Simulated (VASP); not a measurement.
# FeSb (P6_3/mmc) in VASP: single point with r2SCAN+rVV10

Aim: the single point of FeSb with r2SCAN+rVV10.

Everything below comes from runs of VASP 6.6.1. Logs are shortened: lines on timing, memory, paths and dates and some standing lists are left out, and cuts for length are marked.

### 1 The cell of the first run

Symmetry: P6_3/mmc, No. 194, hexagonal system. Conventional cell: a = 4.074 Å, b = 4.074 Å, c = 5.257 Å, α = 90.00°, β = 90.00°, γ = 120.00°. Fe (site symmetry -3m) has 2 Fe at 2.63 Å and 6 Sb at 2.69 Å within 3.5 Å. Within 3.6 Å of Sb (site symmetry -6m2) lie 6 Fe at 2.69 Å and 6 Sb at 3.53 Å.

### 2 Single point, r2SCAN+rVV10, collinear spin, antiferromagnetic start

Input file POSCAR:

```
FeSb
1.0
    4.0743426848      0.0000000000      0.0000000000
   -2.0371713424      3.5284842688      0.0000000000
    0.0000000000      0.0000000000      5.2574372320
Fe Sb
2 2
Direct
    0.0000000000      0.0000000000      0.0000000000
    0.0000000000      0.0000000000      0.5000000000
    0.3333333333      0.6666666667      0.2500000620
    0.6666666667      0.3333333333      0.7499999380
```

Input file INCAR.step1:

```
SYSTEM = FeSb
PREC     = Accurate       ! precision mode
ENCUT    = 520            ! plane-wave cutoff, eV
ISMEAR   = 0              ! smearing method
SIGMA    = 0.1            ! smearing width, eV
LREAL    = .False.        ! projectors in reciprocal space
LASPH    = .True.         ! aspherical terms in the spheres
NELM     = 150            ! most SCF steps
ISPIN    = 2              ! spin polarisation
MAGMOM   = 4 -4 0 0       ! initial moments
LMAXMIX  = 4              ! l up to which the mixer works
NBANDS   = 25             ! bands
GGA      = PE             ! functional
ALGO     = Normal         ! electronic algorithm
EDIFF    = 1E-4           ! SCF threshold, eV
LWAVE    = .True.         ! write WAVECAR
LCHARG   = .False.        ! write CHGCAR
```

Input file INCAR.step2:

```
SYSTEM = FeSb
PREC     = Accurate       ! precision mode
ENCUT    = 520            ! plane-wave cutoff, eV
EDIFF    = 1E-6           ! SCF threshold, eV
ISMEAR   = 0              ! smearing method
SIGMA    = 0.1            ! smearing width, eV
LREAL    = .False.        ! projectors in reciprocal space
LASPH    = .True.         ! aspherical terms in the spheres
NELM     = 150            ! most SCF steps
ALGO     = Normal         ! electronic algorithm
ISIF     = 2              ! what is computed and relaxed
LWAVE    = .False.        ! write WAVECAR
LCHARG   = .False.        ! write CHGCAR
ISPIN    = 2              ! spin polarisation
MAGMOM   = 4 -4 0 0       ! initial moments
LORBIT   = 11             ! projections on sites
LMAXMIX  = 4              ! l up to which the mixer works
METAGGA  = R2SCAN         ! meta-GGA
LMIXTAU  = .True.       
LUSE_VDW = .True.       
IVDW_NL  = 2            
BPARAM   = 11.95        
CPARAM   = 0.0093       
NBANDS   = 25             ! bands
ISTART   = 1
```

Input file KPOINTS:

```
regular mesh
0
Gamma
  6 6 6
  0 0 0
```

Potentials or basis: VASP PAW PBE potentials, release 64 (Fe, Sb).

The run is started by

```
$ cat potpaw_PBE.64/Fe/POTCAR potpaw_PBE.64/Sb/POTCAR > POTCAR
$ cp INCAR.step1 INCAR
$ mpirun -np 1 vasp_std > vasp.out
$ cp INCAR.step2 INCAR
$ mpirun -np 1 vasp_std > vasp.out
```

OUTCAR:

```text
SYSTEM = FeSb
   PREC = Accurate
   ENCUT = 520
   EDIFF = 1E-6
   ISMEAR = 0
   LREAL = .False.
   LASPH = .True.
   NELM = 150
   ISIF = 2
   ISPIN = 2
   LORBIT = 11
   METAGGA = R2SCAN
   IVDW_NL = 2
   BPARAM = 11.95
   ISTART = 1

 ion  position               nearest neighbor table
   1  0.000  0.000  0.000-   2 2.63   2 2.63   4 2.69   3 2.69   4 2.69   3 2.69   4 2.69   3 2.69

   2  0.000  0.000  0.500-   1 2.63   1 2.63   4 2.69   3 2.69   4 2.69   3 2.69   4 2.69   3 2.69

   3  0.333  0.667  0.250-   2 2.69   2 2.69   2 2.69   1 2.69   1 2.69   1 2.69   4 3.53   4 3.53
                             4 3.53   4 3.53   4 3.53   4 3.53
   4  0.667  0.333  0.750-   2 2.69   2 2.69   2 2.69   1 2.69   1 2.69   1 2.69   3 3.53   3 3.53
                             3 3.53   3 3.53   3 3.53   3 3.53

  LATTYP: Found a hexagonal cell.
 ALAT       =     4.0743426848
 C/A-ratio  =     1.2903767893

  Lattice vectors:

 A1 = (   4.0743426848,   0.0000000000,   0.0000000000)
 A2 = (  -2.0371713424,   3.5284842688,   0.0000000000)
 A3 = (   0.0000000000,   0.0000000000,   5.2574372320)

Analysis of symmetry for initial positions (statically):
=====================================================================
 Subroutine PRICEL returns:
 Original cell was already a primitive cell.

 Routine SETGRP: Setting up the symmetry group for a
 hexagonal supercell.

 Subroutine GETGRP returns: Found 24 space group operations
 (whereof 12 operations were pure point group operations)
 out of a pool of 24 trial point group operations.

The static configuration has the point symmetry D_3d.
 The point group associated with its full space group is D_6h.

Analysis of symmetry for dynamics (positions and initial velocities):
=====================================================================
 Subroutine PRICEL returns:
 Original cell was already a primitive cell.

 Routine SETGRP: Setting up the symmetry group for a
 hexagonal supercell.

 Subroutine GETGRP returns: Found 24 space group operations
 (whereof 12 operations were pure point group operations)
 out of a pool of 24 trial point group operations.

The dynamic configuration has the point symmetry D_3d.
 The point group associated with its full space group is D_6h.

Analysis of structural, dynamic, and magnetic symmetry:
=====================================================================
 Subroutine PRICEL returns:
 Original cell was already a primitive cell.

 Routine SETGRP: Setting up the symmetry group for a
 hexagonal supercell.

 Subroutine GETGRP returns: Found 24 space group operations
 (whereof 12 operations were pure point group operations)
 out of a pool of 24 trial point group operations.

The overall configuration has the point symmetry D_3d.
 The point group associated with its full space group is D_6h.

 Subroutine INISYM returns: Found 24 space group operations
 (whereof 12 operations are pure point group operations),
 and found     1 'primitive' translations

----------------------------------------------------------------------------------------

                                     Primitive cell

  volume of cell :      75.5823

  direct lattice vectors                    reciprocal lattice vectors
     4.074342685  0.000000000  0.000000000     0.245438363  0.141703905  0.000000000
    -2.037171342  3.528484269  0.000000000     0.000000000  0.283407810  0.000000000
     0.000000000  0.000000000  5.257437232     0.000000000  0.000000000  0.190206741

  length of vectors
     4.074342685  4.074342685  5.257437232     0.283407810  0.283407810  0.190206741

  position of ions in fractional coordinates (direct lattice)
     0.000000000  0.000000000  0.000000000
     0.000000000  0.000000000  0.500000000
     0.333333333  0.666666667  0.250000062
     0.666666667  0.333333333  0.749999938

  ion indices of the primitive-cell ions
   primitive index   ion index
                 1           1
                 2           2
                 3           3
                 4           4

----------------------------------------------------------------------------------------

 KPOINTS: regular mesh
[... 26 lines left out ...]
  0.166667  0.000000  0.000000      6.000000
  0.333333  0.000000  0.000000      6.000000
  0.500000  0.000000  0.000000      3.000000
  0.166667  0.166667  0.000000      6.000000
  0.333333  0.166667  0.000000     12.000000
[... 16 lines left out ...]
  0.166667  0.000000  0.500000      6.000000
  0.333333  0.000000  0.500000      6.000000
 [... further k-points ...]
   k-points           NKPTS =     28   k-points in BZ     NKDIM =     28   number of bands    NBANDS=     25
   number of dos      NEDOS =    301   number of ions     NIONS =      4
   total plane-waves  NPLWV =  36000
   dimension x,y,z NGX =    30 NGY =   30 NGZ =   40
   dimension x,y,z NGXF=    60 NGYF=   60 NGZF=   80
   ions per type =               2   2
   NGX,Y,Z   is equivalent  to a cutoff of  12.24, 12.24, 12.65 a.u.
   NGXF,Y,Z  is equivalent  to a cutoff of  24.48, 24.48, 25.30 a.u.
 SYSTEM =  FeSb
   PREC   = accura    normal or accurate (medium, high low for compatibility)
   ISTART =      1    job   : 0-new  1-cont  2-samecut
   ICHARG =      0    charge: 1-file 2-atom 10-const
   ISPIN  =      2    spin polarized calculation?
   LNONCOLLINEAR =      F non collinear calculations
   LSORBIT =      F    spin-orbit coupling
   LASPH  =      T    aspherical Exc in radial PAW
   ENCUT  =  520.0 eV  38.22 Ry    6.18 a.u.   7.58  7.58  9.78*2*pi/ulx,y,z
   NELM   =    150;   NELMIN=  2; NELMDL=  0     # of ELM steps
   EDIFF  = 0.1E-05   stopping-criterion for ELM
   LREAL  =      F    real-space projection
   EDIFFG = 0.1E-04   stopping-criterion for IOM
   NSW    =      0    number of steps for IOM
   IBRION =     -1    ionic relax: 0-MD 1-quasi-New 2-CG
   NFREE  =      0    steps in history (QN), initial steepest desc. (CG)
   ISIF   =      2    stress and relaxation
   ISYM   =      2    0-nonsym 1-usesym 2-fastsym
   POTIM  = 0.5000    time-step for ionic-motion
   TEBEG  =    0.0;   TEEND  =   0.0 temperature during run
   PSTRESS=    0.0 pullay stress
   NELECT =      26.0000    total number of electrons
   NUPDOWN=      -1.0000    fix difference up-down
   EMIN   =  10.00;   EMAX   =-10.00  energy-range for DOS
   EFERMI =   0.00;   METHOD = LEGACY
   ISMEAR =     0;   SIGMA  =   0.10  broadening in eV -4-tet -1-fermi 0-gaus
   EFERMI_NEDOS =   21; number of points for ismear=-14 and -15
   IALGO  =     38    algorithm
   IMIX   =      4    mixing-type and parameters
     AMIX     =   0.40;   BMIX     =  1.00
     AMIX_MAG =   1.60;   BMIX_MAG =  1.00
  volume/ion in A,a.u.               =      18.90       127.51
  Fermi-wavevector in a.u.,A,eV,Ry     =   1.147077  2.167662 17.902358  1.315786
  Thomas-Fermi vector in A             =   2.283759
   LORBIT       =     11    0 simple, 1 ext, 2 COOP (PROOUT), +10 PAW based schemes
   METAGGA = R2SCAN    functional components
   LHFCALC =     F    Hartree Fock is set to
   AEXX    =    0.0000 exact exchange contribution
   IVDW_NL    =     2    kernel type
   BPARAM     =11.9500
   IVDW    =     0    specifies the selected vdW correction
   LEPSILON=     F    determine dielectric tensor
   LRPA    =     F    only Hartree local field effects (RPA)
 spin polarized calculation
 Gauss-broadening in eV      SIGMA  =   0.10
  energy-cutoff  :      520.00
  volume of cell :       75.58
 maximum number of plane-waves:      2065
   NGX = 15   NGY = 15   NGZ = 19

 number of electron      26.0000023 magnetization      -0.0000000

 number of electron      26.0000023 magnetization       0.0000000

 Free energy of the ion-electron system (eV)
  ---------------------------------------------------
  ext. energy  EPLUGINS =         0.00000000
  ---------------------------------------------------
  free energy    TOTEN  =       -78.71307990 eV

  energy without entropy =      -78.70074501  energy(sigma->0) =      -78.70691245

 E-fermi :   8.0277     XC(G=0): -11.7812

 val. band max:        8.0250885656   @ k =   0.3333   0.0000   0.3333
 cond. band min:       8.0296193212   @ k =   0.1667   0.1667   0.1667
 fundamental gap:      0.0045307556
 Fermi energy:         8.0276838317

 spin component 1

 k-point     1 :       0.0000    0.0000    0.0000
  band No.  band energies     occupation
      1      -4.9870      1.00000
      2      -0.6878      1.00000
      3       1.8269      1.00000
      4       3.6736      1.00000
      5       3.6736      1.00000
      6       4.3642      1.00000
[... 661 lines left out ...]
     24      17.4046      0.00000
     25      18.1633      0.00000

 [... further k-points ...]

 spin component 2

 k-point     1 :       0.0000    0.0000    0.0000
  band No.  band energies     occupation
      1      -4.9870      1.00000
      2      -0.6878      1.00000
      3       1.8269      1.00000
      4       3.6736      1.00000
      5       3.6736      1.00000
      6       4.3642      1.00000
[... 661 lines left out ...]
     24      17.4046      0.00000
     25      18.1634      0.00000

 [... further k-points ...]

------------------------ aborting loop because EDIFF is reached ----------------------------------------

  FORCE on cell =-STRESS in cart. coord.  units (eV):
  Direction    XX          YY          ZZ          XY          YZ          ZX
  --------------------------------------------------------------------------------------
  -------------------------------------------------------------------------------------
  Total        0.0791060      0.0791060      0.0931889      0.0000000      0.0000000      0.0000000
  in kB        1.6768740      1.6768740      1.9754002      0.0000000      0.0000000      0.0000000
  external PRESSURE =       1.7763827 kB  Pullay stress =       0.0000000 kB

 VOLUME and BASIS-vectors are now :
 -----------------------------------------------------------------------------
  energy-cutoff  :      520.00
  volume of cell :       75.58
      direct lattice vectors                 reciprocal lattice vectors
     4.074342685  0.000000000  0.000000000     0.245438363  0.141703905  0.000000000
    -2.037171342  3.528484269  0.000000000     0.000000000  0.283407810  0.000000000
     0.000000000  0.000000000  5.257437232     0.000000000  0.000000000  0.190206741

 POSITION                                       TOTAL-FORCE (eV/Angst)
 -----------------------------------------------------------------------------------
      0.00000      0.00000      0.00000         0.000000      0.000000      0.000000
      0.00000      0.00000      2.62872         0.000000      0.000000      0.000000
     -0.00000      2.35232      1.31436        -0.000000      0.000000     -0.000000
      2.03717      1.17616      3.94308         0.000000     -0.000000     -0.000000
 -----------------------------------------------------------------------------------
    total drift:                                0.000000     -0.000000      0.000000

  FREE ENERGIE OF THE ION-ELECTRON SYSTEM (eV)
  ---------------------------------------------------
  free  energy   TOTEN  =       -78.7130798985 eV

  energy  without entropy=      -78.7007450106  energy(sigma->0) =      -78.70691245

 total charge

# of ion       s       p       d       tot
------------------------------------------
    1        0.401   0.454   6.240   7.095
    2        0.401   0.454   6.240   7.095
    3        1.110   1.277   0.067   2.454
    4        1.110   1.277   0.067   2.454
--------------------------------------------------
tot          3.022   3.464  12.614  19.100

 magnetization (x)

# of ion       s       p       d       tot
------------------------------------------
    1        0.037   0.040   2.474   2.551
    2       -0.037  -0.040  -2.474  -2.551
    3        0.000   0.000   0.000   0.000
    4        0.000   0.000   0.000   0.000
--------------------------------------------------
tot          0.000   0.000   0.000   0.000
```

Wall time 8.4 min (1 thread of Intel Xeon Platinum 8259CL at 2.50GHz (Skylake/Cascade Lake), shared host); peak memory 0.42 GiB.

What came out:

| Quantity | Value |
| --- | --- |
| Free energy | -78.7131 eV |
| Pressure | 0.2 GPa |
| Band gap on the k mesh | zero (filled and empty bands overlap) |
| Net moment | 0.00 μB per cell |
| Site moments | Fe +2.55, -2.55; Sb +0.00 μB |
| Valence electrons inside the program's atomic spheres | Fe 7.09; Sb 2.45 |

Caveat: the PAW data sets were made with another functional, which shifts forces and pressure a little; spin-orbit coupling is left out, which moves the levels of the heavy elements.
